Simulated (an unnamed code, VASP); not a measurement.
# LaS (Fm-3m) in two plane-wave programs, part 2 of 2

Wanted: the spread between two codes on one cell, functional and k mesh. The cell is taken from a series of runs on this material, whose earlier steps may have relaxed, scaled, displaced or heated it; both programs get it as it stands.

VASP 6.6.1 and the unnamed code.

So far. Step 2 (unnamed code: single point, HSE06): The run ends at a pressure of 2.55 GPa.

## 3. VASP: single point, HSE06

Level of this step: HSE06; plane waves and PAW (La, S) (VASP).

The same cell, functional, mesh and smearing now go to VASP, with its own data sets.

Lines of VASP's logs that name or quote its potential files are left out.

The run reads the wave functions of an earlier VASP run, which isn't shown here.

The input, INCAR:

```
SYSTEM = LaS
PREC = Accurate
ENCUT = 400
EDIFF = 1E-06
NELM = 100
ISMEAR = -1
SIGMA = 0.05
LREAL = .FALSE.
ALGO = Normal
LHFCALC = .TRUE.
AEXX = 0.25
GGA = PE
HFSCREEN = 0.208
LASPH = .TRUE.
NBANDS = 14
PRECFOCK = Fast
LORBIT = 11
LWAVE = .FALSE.
LCHARG = .FALSE.
KPAR = 8
ISIF = 2
```

The input, POSCAR:

```
LaS
1.0
    0.0000000000      2.9027216093      2.9027216093
    2.9027216093      0.0000000000      2.9027216093
    2.9027216093      2.9027216093      0.0000000000
La S
1 1
Direct
    0.0000000000      0.0000000000      0.0000000000
    0.5000000000      0.5000000000      0.5000000000
```

The input, KPOINTS:

```
Automatic mesh
0
Gamma
7 7 7
0 0 0
```

Potentials, in the order of the species: La and S (PBE family, release 64).

Launch:

```
> mpirun -np 8 vasp_std
```

Numbers of over 12 decimals in the logs are rounded to 6 here.

What it wrote:

```text
[banner, memory and clock lines left out]
running    8 mpi-ranks, on    1 nodes
 distrk:  each k-point on    1 cores,    8 groups
 distr:  one band on    1 cores,    1 groups

 POSCAR found type information on POSCAR LaS
 POSCAR found :  2 types and       2 ions
|                                                                             |
|           W    W    AA    RRRRR   N    N  II  N    N   GGGG   !!!           |
|           W    W   A  A   R    R  NN   N  II  NN   N  G    G  !!!           |
|           W    W  A    A  R    R  N N  N  II  N N  N  G       !!!           |
|           W WW W  AAAAAA  RRRRR   N  N N  II  N  N N  G  GGG   !            |
|           WW  WW  A    A  R   R   N   NN  II  N   NN  G    G                |
|           W    W  A    A  R    R  N    N  II  N    N   GGGG   !!!           |
|                                                                             |
|     For optimal performance we recommend to set                             |
|       NCORE = 2 up to number-of-cores-per-socket                            |
|     NCORE specifies how many cores store one orbital (NPAR=cpu/NCORE).      |
|     This setting can greatly improve the performance of VASP for DFT.       |
|     The default, NCORE=1 might be grossly inefficient on modern             |
|     multi-core architectures or massively parallel machines. Do your        |
|     Unfortunately you need to use the default for GW and RPA                |
|     calculations (for HF NCORE is supported but not extensively tested      |
|     yet).                                                                   |
|                                                                             |

 LDA part: xc-table for (Slater+PW92), standard interpolation
 found WAVECAR, reading the header
 POSCAR, INCAR and KPOINTS ok, starting setup
 FFT: planning ... GRIDC
 FFT: planning ... GRID_SOFT
 FFT: planning ... GRID
 reading WAVECAR
 the WAVECAR file was read successfully
 initial charge from wavefunction
 entering main loop
       N       E                     dE             d eps       ncg     rms          rms(c)
DAV:   1    -0.148982838602E+02   -0.14898E+02   -0.12211E+00   952   0.151E+01    0.123E+00
DAV:   2    -0.148914390329E+02    0.68448E-02   -0.27547E-02   886   0.165E+00    0.645E-01
DAV:   3    -0.148864952362E+02    0.49438E-02   -0.16679E-02   986   0.122E+00    0.387E-01
DAV:   4    -0.148863200724E+02    0.17516E-03   -0.40185E-03  1082   0.569E-01    0.284E-01
DAV:   5    -0.148862824366E+02    0.37636E-04   -0.32842E-04   970   0.164E-01    0.167E-01
DAV:   6    -0.148862651914E+02    0.17245E-04   -0.76860E-05   936   0.639E-02    0.822E-02
DAV:   7    -0.148862660513E+02   -0.85981E-06   -0.17821E-05   872   0.301E-02    0.373E-02
DAV:   8    -0.148862673050E+02   -0.12538E-05   -0.16229E-06   652   0.137E-02    0.185E-02
DAV:   9    -0.148862683901E+02   -0.10851E-05   -0.51990E-07   586   0.124E-02    0.979E-03
DAV:  10    -0.148862693755E+02   -0.98545E-06   -0.41016E-07   568   0.123E-02
   1 F= -.14886269E+02 E0= -.14880594E+02  d E =-.113510E-01
```

Hardware: 8 MPI ranks of Intel Xeon 6975P-C (Granite Rapids), shared host.

Parts of OUTCAR (step 3):

```text
ion  position               nearest neighbor table
   1  0.000  0.000  0.000-   2 2.90   2 2.90   2 2.90   2 2.90   2 2.90   2 2.90
   2  0.500  0.500  0.500-   1 2.90   1 2.90   1 2.90   1 2.90   1 2.90   1 2.90

  LATTYP: Found a face centered cubic cell.
 ALAT       =     5.8054432186

 Subroutine GETGRP returns: Found 48 space group operations
 (whereof 48 operations were pure point group operations)

The static configuration has the point symmetry O_h .

 Found     20 irreducible k-points:

   k-points           NKPTS =     20   k-points in BZ     NKDIM =    343   number of bands    NBANDS=     14

   dimension x,y,z NGX =    28 NGY =   28 NGZ =   28
   dimension x,y,z NGXF=    56 NGYF=   56 NGZF=   56

   ENCUT  =  400.0 eV  29.40 Ry    5.42 a.u.   6.69  6.69  6.69*2*pi/ulx,y,z

   NELECT =      17.0000    total number of electrons

 k-points in reciprocal lattice and weights: Automatic mesh
   0.00000000  0.00000000  0.00000000       0.003
   0.14285714  0.00000000  0.00000000       0.023
   0.28571429  0.00000000  0.00000000       0.023
   0.42857143  0.00000000  0.00000000       0.023
   0.14285714  0.14285714  0.00000000       0.017
   0.28571429  0.14285714  0.00000000       0.070
   0.42857143  0.14285714  0.00000000       0.070
  -0.42857143  0.14285714  0.00000000       0.070
  -0.28571429  0.14285714  0.00000000       0.070
[...]
-0.42857143  0.42857143  0.14285714       0.070
  -0.28571429  0.42857143  0.14285714       0.070

  exchange ACFDT corr.  =         0.00000000  see jH, gK, PRB 81, 115126

 average (electrostatic) potential at core
       1 -92.0064       2 -79.6473

 E-fermi :   9.5456

 k-point     1 :       0.0000    0.0000    0.0000
  band No.  band energies     occupation
    ...
      7       5.2984      2.00000
      8       5.2984      2.00000
      9       9.5397      1.05924
     10       9.5397      1.05924
     11       9.5397      1.05924
     12      10.6997      0.00000
     13      10.6997      0.00000
     14      12.0248      0.00000

 k-point     2 :       0.1429    0.0000    0.0000
  band No.  band energies     occupation
    ...
      5      -6.1017      2.00000
      6       4.5870      2.00000
      7       4.8551      2.00000
      8       4.8551      2.00000
      9       9.5468      0.98803
     10       9.9121      0.00131
     11       9.9121      0.00131
     12      11.4404      0.00000
     13      11.4404      0.00000
     14      12.2922      0.00000

 k-point     3 :       0.2857    0.0000    0.0000
  band No.  band energies     occupation
    ...
      4      -9.0598      2.00000
      5      -5.3001      2.00000
      6       3.3552      2.00000
      7       4.1047      2.00000
      8       4.1047      2.00000
      9       9.9644      0.00046
     10      10.8993      0.00000
     11      10.8993      0.00000
     12      12.6820      0.00000
     13      12.6820      0.00000
    ...

  Total        0.7045342      0.7045342      0.7045342      0.0000000      0.0000000      0.0000000
  in kB       23.0763166     23.0763166     23.0763166      0.0000000      0.0000000      0.0000000
  external PRESSURE =      23.0763166 kB  Pullay stress =       0.0000000 kB

  energy-cutoff  :      400.00
  volume of cell :       48.92
      direct lattice vectors                 reciprocal lattice vectors
     0.000000000  2.902721609  2.902721609    -0.172252137  0.172252137  0.172252137
     2.902721609  0.000000000  2.902721609     0.172252137 -0.172252137  0.172252137
     2.902721609  2.902721609  0.000000000     0.172252137  0.172252137 -0.172252137

 POSITION                                       TOTAL-FORCE (eV/Angst)
 -----------------------------------------------------------------------------------
      0.00000      0.00000      0.00000        -0.000000      0.000000     -0.000000
      2.90272      2.90272      2.90272         0.000000     -0.000000      0.000000
 -----------------------------------------------------------------------------------
    total drift:                               -0.000000      0.000001     -0.000000

  FREE ENERGIE OF THE ION-ELECTRON SYSTEM (eV)
  ---------------------------------------------------
  free  energy   TOTEN  =       -14.8862693755 eV

  energy  without entropy=      -14.8749184123  energy(sigma->0) =      -14.88059389

 total charge
# of ion       s       p       d       f       tot
--------------------------------------------------
    1        2.016   5.662   0.745   0.123   8.546
    2        1.317   2.465   0.000   0.000   3.782
--------------------------------------------------
tot          3.333   8.128   0.745   0.123  12.328

[... 3 further parts left out ...]
```

This run has no spin polarisation. Its electron count is odd, so without a moment it is a metal by construction.

## 4. Side by side

Known differences besides the potentials themselves: exact exchange at q = 0 is treated differently, which shows on coarse meshes; VASP keeps PBE cores, the unnamed code makes them for the functional; the cutoff is 420 eV in the unnamed code and 400 eV in VASP; VASP takes a coarser grid for exact exchange (PRECFOCK = Fast). Total energies have different zeros and are not compared.

Compared:

| quantity | unnamed code | VASP | difference |
| --- | --- | --- | --- |
| pressure (GPa) | 2.55 | 2.31 | +0.25 |

## 5. What came out

* difference in pressure (single point, HSE06): 0.25 GPa

What this shows: The difference in pressure is 0.25 GPa (single point, HSE06), within the 1 GPa picked in this series as the mark of a large difference. Such differences can come from data sets, numerical settings and the points named under the comparisons, not from the functional's error against experiment.

[Lines on the potential files, build, host, timing and source positions are cut from VASP's logs without a mark.]

[Logs are printed without paths, hosts, clocks, repeated set-up lines and the standing remarks that a program may print on its own settings, such as how far it seeks lower states.]

[Hosts, paths, dates, database ids (printed as entryN), source tags and the programs' standing remarks are cut or masked in the printed files.]

[VASP runs that did not converge can be left out without a line of their own.]
